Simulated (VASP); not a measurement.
# Tc3Pd (P-6m2) in VASP: a series of runs

Runs on Tc3Pd. Level: r2SCAN. Tasks: single point, relaxation of cell and atoms.

All numbers are computed with VASP 6.6.1; they aren't measurements. Logs are shortened: lines on timing, memory, paths and dates and some standing lists are left out, and cuts for length are marked.

## Step 1: The cell of the first run

The structure is hexagonal, space group P-6m2 (No. 187). The conventional cell has a = 2.738 Å, b = 2.738 Å, c = 8.817 Å, α = 90.00°, β = 90.00°, γ = 120.00°. Within 3.5 Å of Tc (site symmetry -6m2) lie 12 Tc at 2.67 to 2.74 Å. Tc (site symmetry 3m) has 9 Tc at 2.67 to 2.74 Å and 3 Pd at 2.76 Å within 3.5 Å. Pd (site symmetry -6m2) has 6 Pd at 2.74 Å and 6 Tc at 2.76 Å within 3.6 Å.

## Step 2: Single point, r2SCAN

Contents of POSCAR:

```
Tc3Pd
1.0
    2.7380351868      0.0000000000      0.0000000000
   -1.3690175934      2.3712080283      0.0000000000
    0.0000000000      0.0000000000      8.8172712886
Tc Pd
3 1
Direct
    0.0000000000      0.0000000000      0.0000000000
    0.3333333333      0.6666666667      0.7563619131
    0.3333333333      0.6666666667      0.2436380869
    0.0000000000      0.0000000000      0.5000000000
```

Contents of INCAR.step1:

```
SYSTEM = Tc3Pd
PREC = Accurate
ENCUT = 520
ISMEAR = -1
SIGMA = 0.05
LREAL = .FALSE.
LASPH = .TRUE.
NELM = 60
NBANDS = 32
GGA = PE
ALGO = Normal
EDIFF = 1E-4
LWAVE = .TRUE.
LCHARG = .FALSE.
```

Contents of INCAR.step2:

```
SYSTEM = Tc3Pd
PREC = Accurate
ENCUT = 520
EDIFF = 1E-7
ISMEAR = -1
SIGMA = 0.05
LREAL = .FALSE.
LASPH = .TRUE.
NELM = 60
ALGO = Normal
ISIF = 2
LWAVE = .FALSE.
LCHARG = .FALSE.
METAGGA = R2SCAN
LMIXTAU = .TRUE.
NBANDS = 32
ISTART = 1
```

Contents of KPOINTS:

```
regular mesh
0
G
  7 7 2
  0 0 0
```

Potentials or basis: VASP PAW PBE potentials, release 64 (Tc_pv, Pd).

The run is started by

```bash
$ cat potpaw_PBE.64/Tc_pv/POTCAR potpaw_PBE.64/Pd/POTCAR > POTCAR
$ cp INCAR.step1 INCAR
$ mpirun -np 1 vasp_std > vasp.out
$ cp INCAR.step2 INCAR
$ mpirun -np 1 vasp_std > vasp.out
```

OUTCAR:

```text
SYSTEM = Tc3Pd
   PREC = Accurate
   ENCUT = 520
   EDIFF = 1E-7
   ISMEAR = -1
   LREAL = .FALSE.
   LASPH = .TRUE.
   NELM = 60
   ISIF = 2
   METAGGA = R2SCAN
   ISTART = 1

 ion  position               nearest neighbor table
   1  0.000  0.000  0.000-   2 2.67   3 2.67   2 2.67   3 2.67   2 2.67   3 2.67
   2  0.333  0.667  0.756-   1 2.67   1 2.67   1 2.67   4 2.76   4 2.76   4 2.76
   3  0.333  0.667  0.244-   1 2.67   1 2.67   1 2.67   4 2.76   4 2.76   4 2.76
   4  0.000  0.000  0.500-   2 2.76   3 2.76   2 2.76   3 2.76   2 2.76   3 2.76

  LATTYP: Found a hexagonal cell.
 ALAT       =     2.7380351868
 C/A-ratio  =     3.2202914452

  Lattice vectors:

 A1 = (   2.7380351868,   0.0000000000,   0.0000000000)
 A2 = (  -1.3690175934,   2.3712080283,   0.0000000000)
 A3 = (   0.0000000000,   0.0000000000,   8.8172712886)

Analysis of symmetry for initial positions (statically):
=====================================================================
 Subroutine PRICEL returns:
 Original cell was already a primitive cell.

 Routine SETGRP: Setting up the symmetry group for a
 hexagonal supercell.

 Subroutine GETGRP returns: Found 12 space group operations
 (whereof 12 operations were pure point group operations)
 out of a pool of 24 trial point group operations.

The static configuration has the point symmetry D_3h.

Analysis of symmetry for dynamics (positions and initial velocities):
=====================================================================
 Subroutine PRICEL returns:
 Original cell was already a primitive cell.

 Routine SETGRP: Setting up the symmetry group for a
 hexagonal supercell.

 Subroutine GETGRP returns: Found 12 space group operations
 (whereof 12 operations were pure point group operations)
 out of a pool of 24 trial point group operations.

The dynamic configuration has the point symmetry D_3h.

 Subroutine INISYM returns: Found 12 space group operations
 (whereof 12 operations are pure point group operations),
 and found     1 'primitive' translations

----------------------------------------------------------------------------------------

                                     Primitive cell

  volume of cell :      57.2457

  direct lattice vectors                    reciprocal lattice vectors
     2.738035187  0.000000000  0.000000000     0.365225401  0.210862984  0.000000000
    -1.369017593  2.371208028  0.000000000     0.000000000  0.421725968  0.000000000
     0.000000000  0.000000000  8.817271289     0.000000000  0.000000000  0.113413773

  length of vectors
     2.738035187  2.738035187  8.817271289     0.421725968  0.421725968  0.113413773

  position of ions in fractional coordinates (direct lattice)
     0.000000000  0.000000000  0.000000000
     0.333333333  0.666666667  0.756361913
     0.333333333  0.666666667  0.243638087
     0.000000000  0.000000000  0.500000000

  ion indices of the primitive-cell ions
   primitive index   ion index
                 1           1
                 2           2
                 3           3
                 4           4

----------------------------------------------------------------------------------------

 KPOINTS: regular mesh

Automatic generation of k-mesh.
 Grid dimensions read from file:
 generate k-points for:    7    7    2

 Generating k-lattice:

  Cartesian coordinates                     Fractional coordinates (reciprocal lattice)
     0.052175057  0.030123283  0.000000000     0.142857143 -0.000000000  0.000000000
     0.000000000  0.060246567  0.000000000     0.000000000  0.142857143  0.000000000
     0.000000000  0.000000000  0.056706886     0.000000000  0.000000000  0.500000000

  Length of vectors
     0.060246567  0.060246567  0.056706886

  Shift w.r.t. Gamma in fractional coordinates (k-lattice)
     0.000000000  0.000000000  0.000000000

 Subroutine IBZKPT returns following result:
 ===========================================

 Found     16 irreducible k-points:

 Following reciprocal coordinates:
            Coordinates               Weight
  0.000000  0.000000  0.000000      1.000000
  0.142857  0.000000  0.000000      6.000000
  0.285714  0.000000  0.000000      6.000000
  0.428571  0.000000  0.000000      6.000000
  0.142857  0.142857  0.000000      6.000000
  0.285714  0.142857  0.000000     12.000000
[... 8 lines left out ...]
  0.428571  0.142857  0.500000      6.000000
  0.285714  0.285714  0.500000      6.000000
   k-points           NKPTS =     16   k-points in BZ     NKDIM =     16   number of bands    NBANDS=     32
   number of dos      NEDOS =    301   number of ions     NIONS =      4
   total plane-waves  NPLWV =  28000
   dimension x,y,z NGX =    20 NGY =   20 NGZ =   70
   dimension x,y,z NGXF=    40 NGYF=   40 NGZF=  140
   ions per type =               3   1
   NGX,Y,Z   is equivalent  to a cutoff of  12.14, 12.14, 13.20 a.u.
   NGXF,Y,Z  is equivalent  to a cutoff of  24.29, 24.29, 26.40 a.u.
 SYSTEM =  Tc3Pd
   PREC   = accura    normal or accurate (medium, high low for compatibility)
   ISTART =      1    job   : 0-new  1-cont  2-samecut
   ICHARG =      0    charge: 1-file 2-atom 10-const
   ISPIN  =      1    spin polarized calculation?
   LNONCOLLINEAR =      F non collinear calculations
   LSORBIT =      F    spin-orbit coupling
   LASPH  =      T    aspherical Exc in radial PAW
   ENCUT  =  520.0 eV  38.22 Ry    6.18 a.u.   5.09  5.09 16.39*2*pi/ulx,y,z
   NELM   =     60;   NELMIN=  2; NELMDL=  0     # of ELM steps
   EDIFF  = 0.1E-06   stopping-criterion for ELM
   LREAL  =      F    real-space projection
   EDIFFG = 0.1E-05   stopping-criterion for IOM
   NSW    =      0    number of steps for IOM
   IBRION =     -1    ionic relax: 0-MD 1-quasi-New 2-CG
   NFREE  =      0    steps in history (QN), initial steepest desc. (CG)
   ISIF   =      2    stress and relaxation
   ISYM   =      2    0-nonsym 1-usesym 2-fastsym
   POTIM  = 0.5000    time-step for ionic-motion
   TEBEG  =    0.0;   TEEND  =   0.0 temperature during run
   PSTRESS=    0.0 pullay stress
   NELECT =      49.0000    total number of electrons
   NUPDOWN=      -1.0000    fix difference up-down
   EMIN   =  10.00;   EMAX   =-10.00  energy-range for DOS
   EFERMI =   0.00;   METHOD = LEGACY
   ISMEAR =    -1;   SIGMA  =   0.05  broadening in eV -4-tet -1-fermi 0-gaus
   EFERMI_NEDOS =   21; number of points for ismear=-14 and -15
   IALGO  =     38    algorithm
   IMIX   =      4    mixing-type and parameters
     AMIX     =   0.40;   BMIX     =  1.00
     AMIX_MAG =   1.60;   BMIX_MAG =  1.00
  volume/ion in A,a.u.               =      14.31        96.58
  Fermi-wavevector in a.u.,A,eV,Ry     =   1.554387  2.937366 32.873305  2.416120
  Thomas-Fermi vector in A             =   2.658481
   LORBIT       =      0    0 simple, 1 ext, 2 COOP (PROOUT), +10 PAW based schemes
   METAGGA = R2SCAN    functional components
   LHFCALC =     F    Hartree Fock is set to
   AEXX    =    0.0000 exact exchange contribution
   IVDW    =     0    specifies the selected vdW correction
   LEPSILON=     F    determine dielectric tensor
   LRPA    =     F    only Hartree local field effects (RPA)
 non-spin polarized calculation
  energy-cutoff  :      520.00
  volume of cell :       57.25
 maximum number of plane-waves:      1555
   NGX = 11   NGY = 11   NGZ = 33

 number of electron      49.0000000 magnetization

 Free energy of the ion-electron system (eV)
  ---------------------------------------------------
  ext. energy  EPLUGINS =         0.00000000
  ---------------------------------------------------
  free energy    TOTEN  =      -100.83323452 eV

  energy without entropy =     -100.79567568  energy(sigma->0) =     -100.81445510

 E-fermi :  12.3175     XC(G=0): -14.9439

 val. band max:       12.2936535118   @ k =   0.4286   0.0000   0.0000
 cond. band min:      12.3332520566   @ k =   0.2857   0.2857   0.0000
 fundamental gap:      0.0395985448
 Fermi energy:        12.3175488251

 k-point     1 :       0.0000    0.0000    0.0000
  band No.  band energies     occupation
      1     -28.5972      2.00000
      2     -28.0921      2.00000
      3     -27.4996      2.00000
      4     -27.4996      2.00000
      5     -27.4507      2.00000
      6     -27.4507      2.00000
[... 24 lines left out ...]
     31      13.9180      0.00000
     32      14.6820      0.00000

 k-point     2 :       0.1429    0.0000    0.0000
  band No.  band energies     occupation
      1     -28.5324      2.00000
      2     -28.1037      2.00000
      3     -27.6915      2.00000
      4     -27.6839      2.00000
      5     -27.5572      2.00000
      6     -27.4960      2.00000
[... 24 lines left out ...]
     31      14.1914      0.00000
     32      14.8584      0.00000

 k-point     3 :       0.2857    0.0000    0.0000
  band No.  band energies     occupation
      1     -28.4232      2.00000
      2     -28.2709      2.00000
      3     -28.0695      2.00000
      4     -28.0464      2.00000
      5     -27.7113      2.00000
      6     -27.6806      2.00000
[... 24 lines left out ...]
     31      14.8142      0.00000
     32      15.0820      0.00000

 k-point     4 :       0.4286    0.0000    0.0000
  band No.  band energies     occupation
      1     -28.5619      2.00000
      2     -28.5504      2.00000
      3     -28.3617      2.00000
      4     -28.0407      2.00000
      5     -27.7755      2.00000
      6     -27.7482      2.00000
[... 374 lines left out ...]
     31      16.0896      0.00000
     32      18.9748      0.00000

 k-point    15 :       0.4286    0.1429    0.5000
  band No.  band energies     occupation
      1     -28.5381      2.00000
      2     -28.5328      2.00000
      3     -28.3548      2.00000
      4     -27.9931      2.00000
      5     -27.9352      2.00000
      6     -27.8423      2.00000
[... 24 lines left out ...]
     31      17.8895      0.00000
     32      18.4283      0.00000

 k-point    16 :       0.2857    0.2857    0.5000
  band No.  band energies     occupation
      1     -28.4177      2.00000
      2     -28.3945      2.00000
      3     -28.2988      2.00000
      4     -28.0869      2.00000
      5     -28.0682      2.00000
      6     -27.9326      2.00000
[... 24 lines left out ...]
     31      19.1734      0.00000
     32      20.3504      0.00000

------------------------ aborting loop because EDIFF is reached ----------------------------------------

  FORCE on cell =-STRESS in cart. coord.  units (eV):
  Direction    XX          YY          ZZ          XY          YZ          ZX
  --------------------------------------------------------------------------------------
  -------------------------------------------------------------------------------------
  Total        0.1972325      0.1972325      0.2037583      0.0000000      0.0000000      0.0000000
  in kB        5.5200899      5.5200899      5.7027319      0.0000000      0.0000000      0.0000000
  external PRESSURE =       5.5809706 kB  Pullay stress =       0.0000000 kB

 VOLUME and BASIS-vectors are now :
 -----------------------------------------------------------------------------
  energy-cutoff  :      520.00
  volume of cell :       57.25
      direct lattice vectors                 reciprocal lattice vectors
     2.738035187  0.000000000  0.000000000     0.365225401  0.210862984  0.000000000
    -1.369017593  2.371208028  0.000000000     0.000000000  0.421725968  0.000000000
     0.000000000  0.000000000  8.817271289     0.000000000  0.000000000  0.113413773

 POSITION                                       TOTAL-FORCE (eV/Angst)
 -----------------------------------------------------------------------------------
      0.00000      0.00000      0.00000         0.000000     -0.000000      0.000000
     -0.00000      1.58081      6.66905        -0.000000     -0.000000     -0.010585
     -0.00000      1.58081      2.14822        -0.000000     -0.000000      0.010585
      0.00000      0.00000      4.40864         0.000000      0.000000      0.000000
 -----------------------------------------------------------------------------------
    total drift:                               -0.000000      0.000000     -0.000000

  FREE ENERGIE OF THE ION-ELECTRON SYSTEM (eV)
  ---------------------------------------------------
  free  energy   TOTEN  =      -100.8332345196 eV

  energy  without entropy=     -100.7956756817  energy(sigma->0) =     -100.81445510
```

Wall time 77 s (1 thread of AMD EPYC 9R45 (Zen 5), shared host); peak memory 0.16 GiB.

Results:

| Property | Result |
| --- | --- |
| Free energy | -100.8332 eV |
| Pressure | 0.6 GPa |
| Largest force | 0.011 eV/Å |
| Band gap on the k mesh | zero (an odd number of electrons rules out a gap without spin polarisation) |

Forces in eV/Å, atoms in the order of the input:
```
Tc   0.000  0.000  0.000
Tc   0.000  0.000 -0.011
Tc   0.000  0.000  0.011
Pd   0.000  0.000  0.000
```

Caveat: the k points lie up to 0.38 Å⁻¹ apart, too coarse for converged energies and pressures of a metal; the PAW data sets were made with another functional, which shifts forces and pressure a little.

## Step 3: Relaxation of cell and atoms, r2SCAN

This run uses another cell than the first one, of 14.70 Å³/atom.

Contents of POSCAR:

```
Tc3Pd
1.0
    2.7519600000      0.0000000000      0.0000000000
   -1.3759800000      2.3832700000      0.0000000000
    0.0000000000      0.0000000000      8.9645200000
Tc Pd
3 1
Direct
    0.0000000000      0.0000000000      0.0000000000
    0.3333333333      0.6666666667      0.7557400000
    0.3333333333      0.6666666667      0.2442600000
    0.0000000000      0.0000000000      0.5000000000
```

Contents of INCAR.step1:

```
SYSTEM = Tc3Pd
PREC = Accurate ; ENCUT = 600
ISMEAR = -1 ; SIGMA = 0.05
LREAL = .FALSE. ; LASPH = .TRUE.
NELM = 100 ; GGA = PE
ALGO = Normal ; EDIFF = 1E-4
LWAVE = .TRUE. ; LCHARG = .FALSE.
```

Contents of INCAR.step2:

```
SYSTEM = Tc3Pd
PREC = Accurate ; ENCUT = 600
EDIFF = 1E-7 ; ISMEAR = -1
SIGMA = 0.05 ; LREAL = .FALSE.
LASPH = .TRUE. ; NELM = 100
ALGO = Normal ; ISIF = 3
LWAVE = .FALSE. ; LCHARG = .FALSE.
METAGGA = R2SCAN ; LMIXTAU = .TRUE.
IBRION = 2 ; NSW = 80
EDIFFG = -0.03 ; ISTART = 1
```

Contents of KPOINTS:

```
Automatic mesh
0
G
  7 7 2
  0 0 0
```

Potentials or basis: VASP PAW PBE potentials, release 64 (Tc_pv, Pd).

The run is started by

```bash
$ cat potpaw_PBE.64/Tc_pv/POTCAR potpaw_PBE.64/Pd/POTCAR > POTCAR
$ cp INCAR.step1 INCAR
$ mpirun -np 1 vasp_std > vasp.out
$ cp INCAR.step2 INCAR
$ mpirun -np 1 vasp_std > vasp.out
```

It took 8.1 min on 1 thread of AMD EPYC 9R45 (Zen 5), shared host; peak memory 0.21 GiB.

The run converged. Its results:

| Item | Value |
| --- | --- |
| Free energy | -100.8353 eV |
| Relaxed volume | 14.35 Å³/atom |
| Relaxed cell | a = 2.740 Å, b = 2.740 Å, c = 8.826 Å, α = 90.00°, β = 90.00°, γ = 120.00° |
| Space group after relaxing (to 0.1 Å) | P-6m2 (No. 187) |
| Energy gained by relaxing | 9.2 meV/atom |
| Ionic steps | 6 |
| Pressure after relaxing | 0.0 GPa |
| Largest force after relaxing | 0.004 eV/Å |
| Band gap on the k mesh | zero (an odd number of electrons rules out a gap without spin polarisation) |

Forces in eV/Å, atoms in the order of the input:
```
Tc   0.000  0.000  0.000
Tc   0.000  0.000 -0.004
Tc   0.000  0.000  0.004
Pd   0.000  0.000  0.000
```

Step by step:
| step | energy change (eV) | largest force (eV/Å) | pressure (GPa) | volume (Å³) |
| --- | --- | --- | --- | --- |
| 1 | 0.0000 | 0.2525 | -6.77 | 58.80 |
| 2 | 0.2212 | 0.4895 | 23.23 | 53.66 |
| 3 | -0.0346 | 0.0846 | 0.11 | 57.36 |
| 4 | -0.0346 | 0.0800 | 0.30 | 57.33 |
| 5 | -0.0367 | 0.0261 | -0.03 | 57.41 |
| 6 | -0.0368 | 0.0035 | 0.03 | 57.39 |

Final structure:
```
CELL_PARAMETERS angstrom
2.74015 0.00000 0.00000
-1.37008 2.37305 0.00000
0.00000 0.00000 8.82578
ATOMIC_POSITIONS crystal
Tc 0.00000 0.00000 0.00000
Tc 0.33333 0.66667 0.75640
Tc 0.33333 0.66667 0.24360
Pd 0.00000 0.00000 0.50000
```

Levels at points of the mesh, in eV from the Fermi level:
```tsv
k point	band 20	band 21	band 22	band 23	band 24	band 25	band 26	band 27	band 28	band 29
(0.00, 0.00, 0.00)	-1.93	-1.93	-1.77	-1.55	-1.55	-1.30	-1.30	0.51	0.51	1.19
(0.00, 0.00, 0.50)	-1.83	-1.83	-1.71	-1.71	-1.09	-1.09	-0.76	-0.33	0.29	0.29
```

Caveat: the k points lie up to 0.38 Å⁻¹ apart in the final cell, too coarse for converged energies and pressures of a metal; the highest band is partly filled, so the run has too few bands; the PAW data sets were made with another functional, which shifts forces and pressure a little.

The gap in the log of VASP goes by the Fermi energy; the results here count the filled bands.